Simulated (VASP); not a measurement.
# TiTc (Pm-3m) in VASP: notebook, part 2 of 2

VASP 6.6.1. Earlier steps stand in the parts before.

## Step 3: Single point, r2SCAN

This run uses another cell than the first one, of 15.37 Å³/atom.

The input, POSCAR:

```
TiTc
1.0
    3.1323005700      0.0000000000      0.0000000000
    0.0000000000      3.1323005700      0.0000000000
    0.0000000000      0.0000000000      3.1323005700
Ti Tc
1 1
Direct
    0.5000000000      0.5000000000      0.5000000000
    0.0000000000      0.0000000000      0.0000000000
```

The input, INCAR.step1:

```
  PREC = Accurate
  ENCUT = 520
  ISMEAR = -1
  SIGMA = 0.1
  LREAL = False
  LASPH = True
  NELM = 100
  NBANDS = 20
  GGA = PE
  ALGO = Normal
  EDIFF = 1E-4
  LWAVE = True
  LCHARG = False
```

The input, INCAR.step2:

```
  PREC = Accurate
  ENCUT = 520
  EDIFF = 1E-7
  ISMEAR = -1
  SIGMA = 0.1
  LREAL = False
  LASPH = True
  NELM = 100
  ALGO = Normal
  ISIF = 2
  LWAVE = False
  LCHARG = False
  METAGGA = R2SCAN
  LMIXTAU = True
  NBANDS = 20
  ISTART = 1
```

The input, KPOINTS:

```
regular mesh
0
Gamma
  11 11 11
```

Potentials or basis: VASP PAW PBE potentials, release 64 (Ti_sv, Tc_pv).

The run is started by

```sh
> cat potpaw_PBE.64/Ti_sv/POTCAR potpaw_PBE.64/Tc_pv/POTCAR > POTCAR
> cp INCAR.step1 INCAR
> mpirun -np 1 vasp_std > vasp.out
> cp INCAR.step2 INCAR
> mpirun -np 1 vasp_std > vasp.out
```

OUTCAR:

```text
PREC = Accurate
   ENCUT = 520
   EDIFF = 1E-7
   ISMEAR = -1
   LREAL = False
   LASPH = True
   NELM = 100
   ISIF = 2
   METAGGA = R2SCAN
   ISTART = 1

 ion  position               nearest neighbor table
   1  0.500  0.500  0.500-   2 2.71   2 2.71   2 2.71   2 2.71   2 2.71   2 2.71   2 2.71   2 2.71

   2  0.000  0.000  0.000-   1 2.71   1 2.71   1 2.71   1 2.71   1 2.71   1 2.71   1 2.71   1 2.71

  LATTYP: Found a simple cubic cell.
 ALAT       =     3.1323005700

  Lattice vectors:

 A1 = (   3.1323005700,   0.0000000000,   0.0000000000)
 A2 = (   0.0000000000,   3.1323005700,   0.0000000000)
 A3 = (   0.0000000000,   0.0000000000,   3.1323005700)

Analysis of symmetry for initial positions (statically):
=====================================================================
 Subroutine PRICEL returns:
 Original cell was already a primitive cell.

 Routine SETGRP: Setting up the symmetry group for a
 simple cubic supercell.

 Subroutine GETGRP returns: Found 48 space group operations
 (whereof 48 operations were pure point group operations)
 out of a pool of 48 trial point group operations.

The static configuration has the point symmetry O_h .

Analysis of symmetry for dynamics (positions and initial velocities):
=====================================================================
 Subroutine PRICEL returns:
 Original cell was already a primitive cell.

 Routine SETGRP: Setting up the symmetry group for a
 simple cubic supercell.

 Subroutine GETGRP returns: Found 48 space group operations
 (whereof 48 operations were pure point group operations)
 out of a pool of 48 trial point group operations.

The dynamic configuration has the point symmetry O_h .

 Subroutine INISYM returns: Found 48 space group operations
 (whereof 48 operations are pure point group operations),
[... 102 lines left out ...]
   ISIF   =      2    stress and relaxation
   ISYM   =      2    0-nonsym 1-usesym 2-fastsym
   POTIM  = 0.5000    time-step for ionic-motion
   TEBEG  =    0.0;   TEEND  =   0.0 temperature during run
   PSTRESS=    0.0 pullay stress
   NELECT =      25.0000    total number of electrons
   NUPDOWN=      -1.0000    fix difference up-down
   EMIN   =  10.00;   EMAX   =-10.00  energy-range for DOS
   EFERMI =   0.00;   METHOD = LEGACY
   ISMEAR =    -1;   SIGMA  =   0.10  broadening in eV -4-tet -1-fermi 0-gaus
   EFERMI_NEDOS =   21; number of points for ismear=-14 and -15
   IALGO  =     38    algorithm
   IMIX   =      4    mixing-type and parameters
     AMIX     =   0.40;   BMIX     =  1.00
     AMIX_MAG =   1.60;   BMIX_MAG =  1.00
  volume/ion in A,a.u.               =      15.37       103.69
  Fermi-wavevector in a.u.,A,eV,Ry     =   1.528239  2.887954 31.776622  2.335516
  Thomas-Fermi vector in A             =   2.636025
   LORBIT       =      0    0 simple, 1 ext, 2 COOP (PROOUT), +10 PAW based schemes
   METAGGA = R2SCAN    functional components
   LHFCALC =     F    Hartree Fock is set to
   AEXX    =    0.0000 exact exchange contribution
   IVDW    =     0    specifies the selected vdW correction
   LEPSILON=     F    determine dielectric tensor
   LRPA    =     F    only Hartree local field effects (RPA)
 non-spin polarized calculation
  energy-cutoff  :      520.00
  volume of cell :       30.73
 maximum number of plane-waves:       846
 NGX is ok and might be reduce to    24
   NGX = 11   NGY = 11   NGZ = 11

 number of electron      24.9999990 magnetization

 Free energy of the ion-electron system (eV)
  ---------------------------------------------------
  ext. energy  EPLUGINS =         0.00000000
  ---------------------------------------------------
  free energy    TOTEN  =       -39.98251014 eV

  energy without entropy =      -39.91871166  energy(sigma->0) =      -39.95061090

 E-fermi :  10.1405     XC(G=0): -13.8518

 val. band max:       10.1311301900   @ k =   0.4545   0.2727   0.0909
 cond. band min:      10.1577060490   @ k =   0.4545   0.4545   0.2727
 fundamental gap:      0.0265758590
 Fermi energy:        10.1405290979

 k-point     1 :       0.0000    0.0000    0.0000
  band No.  band energies     occupation
      1     -48.5397      2.00000
      2     -29.1446      2.00000
      3     -29.1446      2.00000
      4     -29.1446      2.00000
      5     -23.6326      2.00000
      6     -23.6326      2.00000
[... 541 lines left out ...]
     19      17.3666      0.00000
     20      22.9428      0.00000

 [... further k-points ...]
[... 5 lines left out ...]
  --------------------------------------------------------------------------------------
  -------------------------------------------------------------------------------------
  Total       -1.3729832     -1.3729832     -1.3729832      0.0000000      0.0000000     -0.0000000
  in kB      -71.5789825    -71.5789825    -71.5789825      0.0000000      0.0000000     -0.0000000
  external PRESSURE =     -71.5789825 kB  Pullay stress =       0.0000000 kB

 VOLUME and BASIS-vectors are now :
 -----------------------------------------------------------------------------
  energy-cutoff  :      520.00
  volume of cell :       30.73
      direct lattice vectors                 reciprocal lattice vectors
     3.132300570  0.000000000  0.000000000     0.319254164  0.000000000  0.000000000
     0.000000000  3.132300570  0.000000000     0.000000000  0.319254164  0.000000000
     0.000000000  0.000000000  3.132300570     0.000000000  0.000000000  0.319254164

 POSITION                                       TOTAL-FORCE (eV/Angst)
 -----------------------------------------------------------------------------------
      1.56615      1.56615      1.56615         0.000000      0.000000      0.000000
      0.00000      0.00000      0.00000         0.000000      0.000000      0.000000
 -----------------------------------------------------------------------------------
    total drift:                                0.000000      0.000000     -0.000000

  FREE ENERGIE OF THE ION-ELECTRON SYSTEM (eV)
  ---------------------------------------------------
  free  energy   TOTEN  =       -39.9825101389 eV

  energy  without entropy=      -39.9187116612  energy(sigma->0) =      -39.95061090
```

OSZICAR.step1:

```text
N       E                     dE             d eps       ncg     rms          rms(c)
DAV:   1     0.302120080155E+03    0.30212E+03   -0.13314E+04  2264   0.142E+03
DAV:   2    -0.171653621907E+01   -0.30384E+03   -0.29611E+03  2340   0.432E+02
DAV:   3    -0.204265142969E+02   -0.18710E+02   -0.18368E+02  3732   0.103E+02
DAV:   4    -0.211151455650E+02   -0.68863E+00   -0.68633E+00  2716   0.152E+01
DAV:   5    -0.211347974987E+02   -0.19652E-01   -0.19651E-01  2848   0.218E+00    0.170E+01
DAV:   6    -0.201237520435E+02    0.10110E+01   -0.11198E+01  2324   0.286E+01    0.116E+01
DAV:   7    -0.194029722268E+02    0.72078E+00   -0.96985E+00  2492   0.202E+01    0.461E+00
DAV:   8    -0.191436268463E+02    0.25935E+00   -0.11473E+00  2480   0.825E+00    0.148E+00
DAV:   9    -0.191501384570E+02   -0.65116E-02   -0.83609E-02  2636   0.222E+00    0.660E-01
DAV:  10    -0.191490871849E+02    0.10513E-02   -0.90437E-03  2604   0.967E-01    0.113E-01
DAV:  11    -0.191492472100E+02   -0.16003E-03   -0.89891E-04  2772   0.262E-01    0.907E-02
DAV:  12    -0.191491304080E+02    0.11680E-03   -0.39613E-04  2200   0.131E-01    0.143E-02
DAV:  13    -0.191491290241E+02    0.13839E-05   -0.19110E-05  1276   0.433E-02
   1 F= -.19149129E+02 E0= -.19116315E+02  d E =-.656284E-01
```

Run time: 90 s. Hardware: 1 thread of Intel Xeon Platinum 8488C (Sapphire Rapids), shared host; peak memory 0.16 GiB.

What came out:

* Free energy: -39.9825 eV
* Pressure: -7.2 GPa
* Band gap on the k mesh: zero (an odd number of electrons rules out a gap without spin polarisation)

Caveat: the cell stands under tension; the PAW data sets were made with another functional, which shifts forces and pressure a little.

## Step 4: Single point, r2SCAN

This run uses another cell than the first one, of 15.66 Å³/atom.

The input, POSCAR:

```
TiTc
1.0
    3.1522520700      0.0000000000      0.0000000000
    0.0000000000      3.1522520700      0.0000000000
    0.0000000000      0.0000000000      3.1522520700
Ti Tc
1 1
Direct
    0.5000000000      0.5000000000      0.5000000000
    0.0000000000      0.0000000000      0.0000000000
```

Changes to INCAR.step1 since step 3:

```diff
@@ -6,3 +6,3 @@
   LASPH = True
-  NELM = 100
+  NELM = 60
   NBANDS = 20
```

The input, INCAR.step2:

```
  PREC = Accurate
  ENCUT = 520
  EDIFF = 1E-6
  ISMEAR = -1
  SIGMA = 0.1
  LREAL = False
  LASPH = True
  NELM = 60
  ALGO = Normal
  ISIF = 2
  LWAVE = False
  LCHARG = True
  METAGGA = R2SCAN
  LMIXTAU = True
  LELF = True
  LVHAR = True
  NBANDS = 20
  ISTART = 1
```

KPOINTS is that of step 3.

Potentials or basis: VASP PAW PBE potentials, release 64 (Ti_sv, Tc_pv).

The run is started by

```sh
> cat potpaw_PBE.64/Ti_sv/POTCAR potpaw_PBE.64/Tc_pv/POTCAR > POTCAR
> cp INCAR.step1 INCAR
> mpirun -np 1 vasp_std > vasp.out
> cp INCAR.step2 INCAR
> mpirun -np 1 vasp_std > vasp.out
```

OUTCAR:

```text
PREC = Accurate
   ENCUT = 520
   EDIFF = 1E-6
   ISMEAR = -1
   LREAL = False
   LASPH = True
   NELM = 60
   ISIF = 2
   METAGGA = R2SCAN
   ISTART = 1

 ion  position               nearest neighbor table
   1  0.500  0.500  0.500-   2 2.73   2 2.73   2 2.73   2 2.73   2 2.73   2 2.73   2 2.73   2 2.73

   2  0.000  0.000  0.000-   1 2.73   1 2.73   1 2.73   1 2.73   1 2.73   1 2.73   1 2.73   1 2.73

  LATTYP: Found a simple cubic cell.
 ALAT       =     3.1522520700

  Lattice vectors:

[... 188 lines left out ...]
      2     -29.4078      2.00000
      3     -29.4078      2.00000
      4     -29.4078      2.00000
      5     -23.9433      2.00000
      6     -23.9433      2.00000
[... 541 lines left out ...]
     19      16.9482      0.00000
     20      22.4570      0.00000

 [... further k-points ...]
[... 5 lines left out ...]
  --------------------------------------------------------------------------------------
  -------------------------------------------------------------------------------------
  Total       -2.0581867     -2.0581867     -2.0581867     -0.0000000      0.0000000      0.0000000
  in kB     -105.2767642   -105.2767642   -105.2767642     -0.0000000      0.0000000      0.0000000
  external PRESSURE =    -105.2767642 kB  Pullay stress =       0.0000000 kB

 VOLUME and BASIS-vectors are now :
 -----------------------------------------------------------------------------
  energy-cutoff  :      520.00
  volume of cell :       31.32
      direct lattice vectors                 reciprocal lattice vectors
     3.152252070  0.000000000  0.000000000     0.317233514  0.000000000  0.000000000
     0.000000000  3.152252070  0.000000000     0.000000000  0.317233514  0.000000000
     0.000000000  0.000000000  3.152252070     0.000000000  0.000000000  0.317233514

 POSITION                                       TOTAL-FORCE (eV/Angst)
 -----------------------------------------------------------------------------------
      1.57613      1.57613      1.57613         0.000000      0.000000      0.000000
      0.00000      0.00000      0.00000         0.000000      0.000000      0.000000
 -----------------------------------------------------------------------------------
    total drift:                                0.000000      0.000000     -0.000000

  FREE ENERGIE OF THE ION-ELECTRON SYSTEM (eV)
  ---------------------------------------------------
  free  energy   TOTEN  =       -39.9504860407 eV

  energy  without entropy=      -39.8851088158  energy(sigma->0) =      -39.91779743
```

OSZICAR.step1:

```text
N       E                     dE             d eps       ncg     rms          rms(c)
DAV:   1     0.298214832275E+03    0.29821E+03   -0.13511E+04  2248   0.142E+03
DAV:   2    -0.159902567795E+01   -0.29981E+03   -0.29191E+03  2348   0.426E+02
DAV:   3    -0.204559994534E+02   -0.18857E+02   -0.18454E+02  3672   0.104E+02
DAV:   4    -0.211438405703E+02   -0.68784E+00   -0.68451E+00  2720   0.155E+01
DAV:   5    -0.211639009019E+02   -0.20060E-01   -0.20058E-01  2776   0.222E+00    0.165E+01
DAV:   6    -0.201673500088E+02    0.99655E+00   -0.11796E+01  2340   0.288E+01    0.117E+01
DAV:   7    -0.193897463491E+02    0.77760E+00   -0.10415E+01  2516   0.205E+01    0.456E+00
DAV:   8    -0.191192752158E+02    0.27047E+00   -0.11702E+00  2492   0.818E+00    0.145E+00
DAV:   9    -0.191258818651E+02   -0.66066E-02   -0.84881E-02  2644   0.222E+00    0.707E-01
DAV:  10    -0.191242807933E+02    0.16011E-02   -0.11042E-02  2552   0.108E+00    0.120E-01
DAV:  11    -0.191244566487E+02   -0.17586E-03   -0.12006E-03  2760   0.291E-01    0.990E-02
DAV:  12    -0.191243182094E+02    0.13844E-03   -0.50989E-04  2276   0.145E-01    0.159E-02
DAV:  13    -0.191243166478E+02    0.15617E-05   -0.19064E-05  1276   0.429E-02
   1 F= -.19124317E+02 E0= -.19090651E+02  d E =-.673315E-01
```

It took 78 s on 1 thread of Intel Xeon Platinum 8488C (Sapphire Rapids), shared host; peak memory 0.16 GiB.

Results:

| Item | Value |
| --- | --- |
| Free energy | -39.9505 eV |
| Pressure | -10.5 GPa |
| Band gap on the k mesh | zero (an odd number of electrons rules out a gap without spin polarisation) |

Levels at points of the mesh, in eV from the Fermi level:
```tsv
k point	band 9	band 10	band 11	band 12	band 13	band 14	band 15	band 16	band 17	band 18
(0.00, 0.00, 0.00)	-3.79	-3.79	-0.18	-0.18	-0.18	2.75	2.75	4.21	4.21	4.21
```

Caveat: the cell stands under tension; the PAW data sets were made with another functional, which shifts forces and pressure a little.

## Step 5: Overview

| cell | gap on the mesh (eV) | pressure (GPa) |
| --- | --- | --- |
| a = 3.112 Å, 2 atoms | none | -3.4 |
| a = 3.132 Å, 2 atoms | none | -7.2 |
| a = 3.152 Å, 2 atoms | none | -10.5 |

Alike in all rows: task single point; level r2SCAN; potentials or basis VASP PAW PBE potentials, release 64 (Ti_sv, Tc_pv); no spin polarisation; k mesh 11 × 11 × 11; cutoff (eV) 520; smearing fermi-dirac 0.1 eV.

Caveats: the cell stands under tension; the PAW data sets were made with another functional, which shifts forces and pressure a little.

Total energies depend on the potentials used, so only differences within one code and one set of settings carry meaning.

The gap in the log of VASP goes by the Fermi energy; the results here count the filled bands.